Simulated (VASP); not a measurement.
# CaP2Ru2 (I4/mmm) in VASP: single point with r2SCAN

Aim: the single point of CaP2Ru2 with r2SCAN.

Everything below comes from runs of VASP 6.6.1. Logs are shortened: lines on timing, memory, paths and dates and some standing lists are left out, and cuts for length are marked.

## Step 1: The cell of the first run

Symmetry: I4/mmm, No. 139, tetragonal system. Conventional cell: a = 4.047 Å, b = 4.047 Å, c = 9.927 Å, α = 90.00°, β = 90.00°, γ = 90.00°. Within 4.2 Å of Ca (site symmetry 4/mmm) lie 10 P at 3.16 to 3.62 Å and 8 Ru at 3.20 Å and 4 Ca at 4.05 Å. P (site symmetry 4mm) has 4 Ru at 2.32 Å and 1 P at 2.69 Å and 4 Ca at 3.16 Å within 3.2 Å. Within 3.3 Å of Ru (site symmetry -4m2) lie 4 P at 2.32 Å and 4 Ru at 2.86 Å and 4 Ca at 3.20 Å.

## Step 2: Single point, r2SCAN

Contents of POSCAR:

```
CaP2Ru2
1.0
   -2.0232976856      2.0232976856      4.9636705479
    2.0232976856     -2.0232976856      4.9636705479
    2.0232976856      2.0232976856     -4.9636705479
Ca P Ru
1 2 2
Direct
    0.0000000000      0.0000000000      0.0000000000
    0.6357114000      0.6357114000      0.0000000000
    0.3642886000      0.3642886000      0.0000000000
    0.7500000000      0.2500000000      0.5000000000
    0.2500000000      0.7500000000      0.5000000000
```

Contents of INCAR.step1:

```
SYSTEM = CaP2Ru2
ALGO     = Normal         ! electronic algorithm
EDIFF    = 1E-4           ! SCF threshold, eV
ENCUT    = 520            ! plane-wave cutoff, eV
GGA      = PE             ! functional
ISMEAR   = 0              ! smearing method
LASPH    = .True.         ! aspherical terms in the spheres
LCHARG   = .False.        ! write CHGCAR
LREAL    = .False.        ! projectors in reciprocal space
LWAVE    = .True.         ! write WAVECAR
NBANDS   = 32             ! bands
NELM     = 60             ! most SCF steps
PREC     = Accurate       ! precision mode
SIGMA    = 0.1            ! smearing width, eV
```

Contents of INCAR.step2:

```
SYSTEM = CaP2Ru2
ALGO     = Normal         ! electronic algorithm
EDIFF    = 1E-6           ! SCF threshold, eV
ENCUT    = 520            ! plane-wave cutoff, eV
ISIF     = 2              ! what is computed and relaxed
ISMEAR   = 0              ! smearing method
ISTART   = 1            
LASPH    = .True.         ! aspherical terms in the spheres
LCHARG   = .False.        ! write CHGCAR
LMIXTAU  = .True.       
LREAL    = .False.        ! projectors in reciprocal space
LWAVE    = .False.        ! write WAVECAR
METAGGA  = R2SCAN         ! meta-GGA
NBANDS   = 32             ! bands
NELM     = 60             ! most SCF steps
PREC     = Accurate       ! precision mode
SIGMA    = 0.1            ! smearing width, eV
```

Contents of KPOINTS:

```
k-points
0
Gamma
  6 6 6
  0 0 0
```

Potentials or basis: VASP PAW PBE potentials, release 64 (Ca_sv, P, Ru_pv).

Started as:

```sh
cat potpaw_PBE.64/Ca_sv/POTCAR potpaw_PBE.64/P/POTCAR potpaw_PBE.64/Ru_pv/POTCAR > POTCAR
cp INCAR.step1 INCAR
mpirun -np 1 vasp_std > vasp.out
cp INCAR.step2 INCAR
mpirun -np 1 vasp_std > vasp.out
```

OUTCAR:

```text
SYSTEM = CaP2Ru2
   EDIFF = 1E-6
   ENCUT = 520
   ISIF = 2
   ISMEAR = 0
   ISTART = 1
   LASPH = .True.
   LREAL = .False.
   METAGGA = R2SCAN
   NELM = 60
   PREC = Accurate

 ion  position               nearest neighbor table
   1  0.000  0.000  0.000-   4 3.20   5 3.20   4 3.20   5 3.20   4 3.20   5 3.20   4 3.20   5 3.20

   2  0.636  0.636  0.000-   4 2.32   5 2.32   5 2.32   4 2.32   3 2.69
   3  0.364  0.364  0.000-   4 2.32   5 2.32   5 2.32   4 2.32   2 2.69
   4  0.750  0.250  0.500-   2 2.32   3 2.32   3 2.32   2 2.32   5 2.86   5 2.86   5 2.86   5 2.86
                             1 3.20   1 3.20   1 3.20   1 3.20
   5  0.250  0.750  0.500-   2 2.32   3 2.32   3 2.32   2 2.32   4 2.86   4 2.86   4 2.86   4 2.86
                             1 3.20   1 3.20   1 3.20   1 3.20

  LATTYP: Found a body centered tetragonal cell.
 ALAT       =     4.0465953712
 C/A-ratio  =     2.4532576611

  Lattice vectors:

 A1 = (  -2.0232976856,   2.0232976856,   4.9636705479)
 A2 = (   2.0232976856,  -2.0232976856,   4.9636705479)
 A3 = (   2.0232976856,   2.0232976856,  -4.9636705479)

Analysis of symmetry for initial positions (statically):
=====================================================================
 Subroutine PRICEL returns:
 Original cell was already a primitive cell.

 Routine SETGRP: Setting up the symmetry group for a
 body centered tetragonal supercell.

 Subroutine GETGRP returns: Found 16 space group operations
 (whereof 16 operations were pure point group operations)
 out of a pool of 16 trial point group operations.

The static configuration has the point symmetry D_4h.

Analysis of symmetry for dynamics (positions and initial velocities):
=====================================================================
 Subroutine PRICEL returns:
 Original cell was already a primitive cell.

 Routine SETGRP: Setting up the symmetry group for a
 body centered tetragonal supercell.

 Subroutine GETGRP returns: Found 16 space group operations
 (whereof 16 operations were pure point group operations)
 out of a pool of 16 trial point group operations.

The dynamic configuration has the point symmetry D_4h.

 Subroutine INISYM returns: Found 16 space group operations
 (whereof 16 operations are pure point group operations),
 and found     1 'primitive' translations

----------------------------------------------------------------------------------------

                                     Primitive cell

  volume of cell :      81.2798

  direct lattice vectors                    reciprocal lattice vectors
    -2.023297686  2.023297686  4.963670548     0.000000000  0.247121323  0.100731907
     2.023297686 -2.023297686  4.963670548     0.247121323  0.000000000  0.100731907
     2.023297686  2.023297686 -4.963670548     0.247121323  0.247121323  0.000000000

  length of vectors
     5.729353572  5.729353572  5.729353572     0.266863008  0.266863008  0.349482326

  position of ions in fractional coordinates (direct lattice)
     0.000000000  0.000000000  0.000000000
     0.635711400  0.635711400  0.000000000
     0.364288600  0.364288600  0.000000000
     0.750000000  0.250000000  0.500000000
     0.250000000  0.750000000  0.500000000

  ion indices of the primitive-cell ions
   primitive index   ion index
                 1           1
                 2           2
                 3           3
                 4           4
                 5           5

----------------------------------------------------------------------------------------

 KPOINTS: k-points

Automatic generation of k-mesh.
 Grid dimensions read from file:
 generate k-points for:    6    6    6

 Generating k-lattice:

  Cartesian coordinates                     Fractional coordinates (reciprocal lattice)
     0.000000000  0.041186887  0.016788651     0.166666667  0.000000000  0.000000000
     0.041186887  0.000000000  0.016788651     0.000000000  0.166666667  0.000000000
     0.041186887  0.041186887  0.000000000     0.000000000  0.000000000  0.166666667

  Length of vectors
     0.044477168  0.044477168  0.058247054

  Shift w.r.t. Gamma in fractional coordinates (k-lattice)
     0.000000000  0.000000000  0.000000000

 Subroutine IBZKPT returns following result:
 ===========================================

 Found     30 irreducible k-points:

 Following reciprocal coordinates:
            Coordinates               Weight
  0.000000  0.000000  0.000000      1.000000
  0.166667 -0.000000  0.000000      8.000000
  0.333333  0.000000 -0.000000      8.000000
  0.500000  0.000000 -0.000000      4.000000
  0.166667  0.166667  0.000000      8.000000
  0.333333  0.166667 -0.000000     16.000000
[... 16 lines left out ...]
 -0.333333 -0.333333  0.166667      8.000000
 -0.166667 -0.333333  0.166667      8.000000
 [... further k-points ...]
   k-points           NKPTS =     30   k-points in BZ     NKDIM =     30   number of bands    NBANDS=     32
   number of dos      NEDOS =    301   number of ions     NIONS =      5
   total plane-waves  NPLWV = 110592
   dimension x,y,z NGX =    48 NGY =   48 NGZ =   48
   dimension x,y,z NGXF=    96 NGYF=   96 NGZF=   96
   ions per type =               1   2   2
   NGX,Y,Z   is equivalent  to a cutoff of  13.93, 13.93, 13.93 a.u.
   NGXF,Y,Z  is equivalent  to a cutoff of  27.86, 27.86, 27.86 a.u.
 SYSTEM =  CaP2Ru2
   PREC   = accura    normal or accurate (medium, high low for compatibility)
   ISTART =      1    job   : 0-new  1-cont  2-samecut
   ICHARG =      0    charge: 1-file 2-atom 10-const
   ISPIN  =      1    spin polarized calculation?
   LNONCOLLINEAR =      F non collinear calculations
   LSORBIT =      F    spin-orbit coupling
   LASPH  =      T    aspherical Exc in radial PAW
   ENCUT  =  520.0 eV  38.22 Ry    6.18 a.u.  10.65 10.65 10.65*2*pi/ulx,y,z
   NELM   =     60;   NELMIN=  2; NELMDL=  0     # of ELM steps
   EDIFF  = 0.1E-05   stopping-criterion for ELM
   LREAL  =      F    real-space projection
   EDIFFG = 0.1E-04   stopping-criterion for IOM
   NSW    =      0    number of steps for IOM
   IBRION =     -1    ionic relax: 0-MD 1-quasi-New 2-CG
   NFREE  =      0    steps in history (QN), initial steepest desc. (CG)
   ISIF   =      2    stress and relaxation
   ISYM   =      2    0-nonsym 1-usesym 2-fastsym
   POTIM  = 0.5000    time-step for ionic-motion
   TEBEG  =    0.0;   TEEND  =   0.0 temperature during run
   PSTRESS=    0.0 pullay stress
   NELECT =      48.0000    total number of electrons
   NUPDOWN=      -1.0000    fix difference up-down
   EMIN   =  10.00;   EMAX   =-10.00  energy-range for DOS
   EFERMI =   0.00;   METHOD = LEGACY
   ISMEAR =     0;   SIGMA  =   0.10  broadening in eV -4-tet -1-fermi 0-gaus
   EFERMI_NEDOS =   21; number of points for ismear=-14 and -15
   IALGO  =     38    algorithm
   IMIX   =      4    mixing-type and parameters
     AMIX     =   0.40;   BMIX     =  1.00
     AMIX_MAG =   1.60;   BMIX_MAG =  1.00
  volume/ion in A,a.u.               =      16.26       109.70
  Fermi-wavevector in a.u.,A,eV,Ry     =   1.373497  2.595533 25.667312  1.886494
  Thomas-Fermi vector in A             =   2.499009
   LORBIT       =      0    0 simple, 1 ext, 2 COOP (PROOUT), +10 PAW based schemes
   METAGGA = R2SCAN    functional components
   LHFCALC =     F    Hartree Fock is set to
   AEXX    =    0.0000 exact exchange contribution
   IVDW    =     0    specifies the selected vdW correction
   LEPSILON=     F    determine dielectric tensor
   LRPA    =     F    only Hartree local field effects (RPA)
 non-spin polarized calculation
 Gauss-broadening in eV      SIGMA  =   0.10
  energy-cutoff  :      520.00
  volume of cell :       81.28
 maximum number of plane-waves:      2206
 NGX is ok and might be reduce to    48
   NGX = 21   NGY = 21   NGZ = 21

 number of electron      48.0000005 magnetization

 Free energy of the ion-electron system (eV)
  ---------------------------------------------------
  ext. energy  EPLUGINS =         0.00000000
  ---------------------------------------------------
  free energy    TOTEN  =       -80.95030263 eV

  energy without entropy =      -80.94404485  energy(sigma->0) =      -80.94717374

 E-fermi :   9.0104     XC(G=0): -12.3873

 val. band max:        8.9848904002   @ k =  -0.3333   0.3333   0.1667
 cond. band min:       9.0250981621   @ k =  -0.1667   0.5000   0.1667
 fundamental gap:      0.0402077619
 Fermi energy:         9.0103719923

 k-point     1 :       0.0000    0.0000    0.0000
  band No.  band energies     occupation
      1     -35.3278      2.00000
      2     -35.3278      2.00000
      3     -35.0123      2.00000
      4     -35.0123      2.00000
      5     -34.9537      2.00000
      6     -34.8701      2.00000
[... 24 lines left out ...]
     31      13.6681      0.00000
     32      14.8388      0.00000

 k-point     2 :       0.1667   -0.0000    0.0000
  band No.  band energies     occupation
      1     -35.3097      2.00000
      2     -35.3070      2.00000
      3     -35.0367      2.00000
      4     -35.0338      2.00000
      5     -34.9481      2.00000
      6     -34.8754      2.00000
[... 24 lines left out ...]
     31      14.0438      0.00000
     32      14.1801      0.00000

 k-point     3 :       0.3333    0.0000   -0.0000
  band No.  band energies     occupation
      1     -35.2581      2.00000
      2     -35.2499      2.00000
      3     -35.1008      2.00000
      4     -35.0922      2.00000
      5     -34.9326      2.00000
      6     -34.8904      2.00000
[... 24 lines left out ...]
     31      13.8504      0.00000
     32      13.9122      0.00000

 k-point     4 :       0.5000    0.0000   -0.0000
  band No.  band energies     occupation
      1     -35.1828      2.00000
      2     -35.1823      2.00000
      3     -35.1714      2.00000
      4     -35.1714      2.00000
      5     -34.9119      2.00000
      6     -34.9108      2.00000
[... 654 lines left out ...]
     31      13.1919      0.00000
     32      13.7757      0.00000

 k-point    23 :      -0.3333   -0.3333    0.1667
  band No.  band energies     occupation
      1     -35.3416      2.00000
      2     -35.2416      2.00000
      3     -35.1064      2.00000
      4     -35.0036      2.00000
      5     -34.9455      2.00000
      6     -34.8798      2.00000
[... 24 lines left out ...]
     31      13.3918      0.00000
     32      13.9265      0.00000

 k-point    24 :      -0.1667   -0.3333    0.1667
  band No.  band energies     occupation
      1     -35.3097      2.00000
      2     -35.3070      2.00000
      3     -35.0367      2.00000
      4     -35.0338      2.00000
      5     -34.9500      2.00000
      6     -34.8753      2.00000
[... 24 lines left out ...]
     31      13.7230      0.00000
     32      13.8803      0.00000

 [... further k-points ...]

------------------------ aborting loop because EDIFF is reached ----------------------------------------

  FORCE on cell =-STRESS in cart. coord.  units (eV):
  Direction    XX          YY          ZZ          XY          YZ          ZX
  --------------------------------------------------------------------------------------
  -------------------------------------------------------------------------------------
  Total       -0.0627404     -0.0627404      0.1398704      0.0000000      0.0000000      0.0000000
  in kB       -1.2367314     -1.2367314      2.7571078      0.0000000      0.0000000      0.0000000
  external PRESSURE =       0.0945484 kB  Pullay stress =       0.0000000 kB

 VOLUME and BASIS-vectors are now :
 -----------------------------------------------------------------------------
  energy-cutoff  :      520.00
  volume of cell :       81.28
      direct lattice vectors                 reciprocal lattice vectors
    -2.023297686  2.023297686  4.963670548     0.000000000  0.247121323  0.100731907
     2.023297686 -2.023297686  4.963670548     0.247121323  0.000000000  0.100731907
     2.023297686  2.023297686 -4.963670548     0.247121323  0.247121323  0.000000000

 POSITION                                       TOTAL-FORCE (eV/Angst)
 -----------------------------------------------------------------------------------
      0.00000      0.00000      0.00000        -0.000000     -0.000000     -0.000000
      0.00000      0.00000      6.31092         0.000000      0.000000      0.000621
      0.00000      0.00000      3.61642         0.000000      0.000000     -0.000621
     -0.00000      2.02330      2.48184        -0.000000     -0.000000      0.000000
      2.02330     -0.00000      2.48184        -0.000000     -0.000000      0.000000
 -----------------------------------------------------------------------------------
    total drift:                                0.000000     -0.000000      0.000000

  FREE ENERGIE OF THE ION-ELECTRON SYSTEM (eV)
  ---------------------------------------------------
  free  energy   TOTEN  =       -80.9503026277 eV

  energy  without entropy=      -80.9440448455  energy(sigma->0) =      -80.94717374
```

Wall time 6.9 min (1 thread of Intel Xeon Platinum 8488C (Sapphire Rapids), shared host); peak memory 0.4 GiB.

What came out:

```
Free energy            : -80.9503 eV
Pressure               : 0.0 GPa
Band gap on the k mesh : zero (bands 24 and 25 overlap by 2.38 eV)
```

Levels at points of the mesh, in eV from the Fermi level:
| k point | band 22 | band 23 | band 24 | band 25 | band 26 | band 27 |
| --- | --- | --- | --- | --- | --- | --- |
| (0.00, 0.00, 0.00) | -0.72 | -0.35 | -0.35 | 1.10 | 1.27 | 2.54 |
| (0.50, 0.00, 0.00) | -2.61 | -1.67 | -0.76 | 1.02 | 2.20 | 2.30 |
| (0.50, 0.50, 0.00) | -1.53 | -1.19 | -1.14 | -0.85 | 0.61 | 1.34 |
| (0.50, 0.50, 0.50) | -0.14 | -0.14 | 0.49 | 1.27 | 1.92 | 2.98 |

Caveat: the PAW data sets were made with another functional, which shifts forces and pressure a little.

The gap in the log of VASP goes by the Fermi energy; the results here count the filled bands.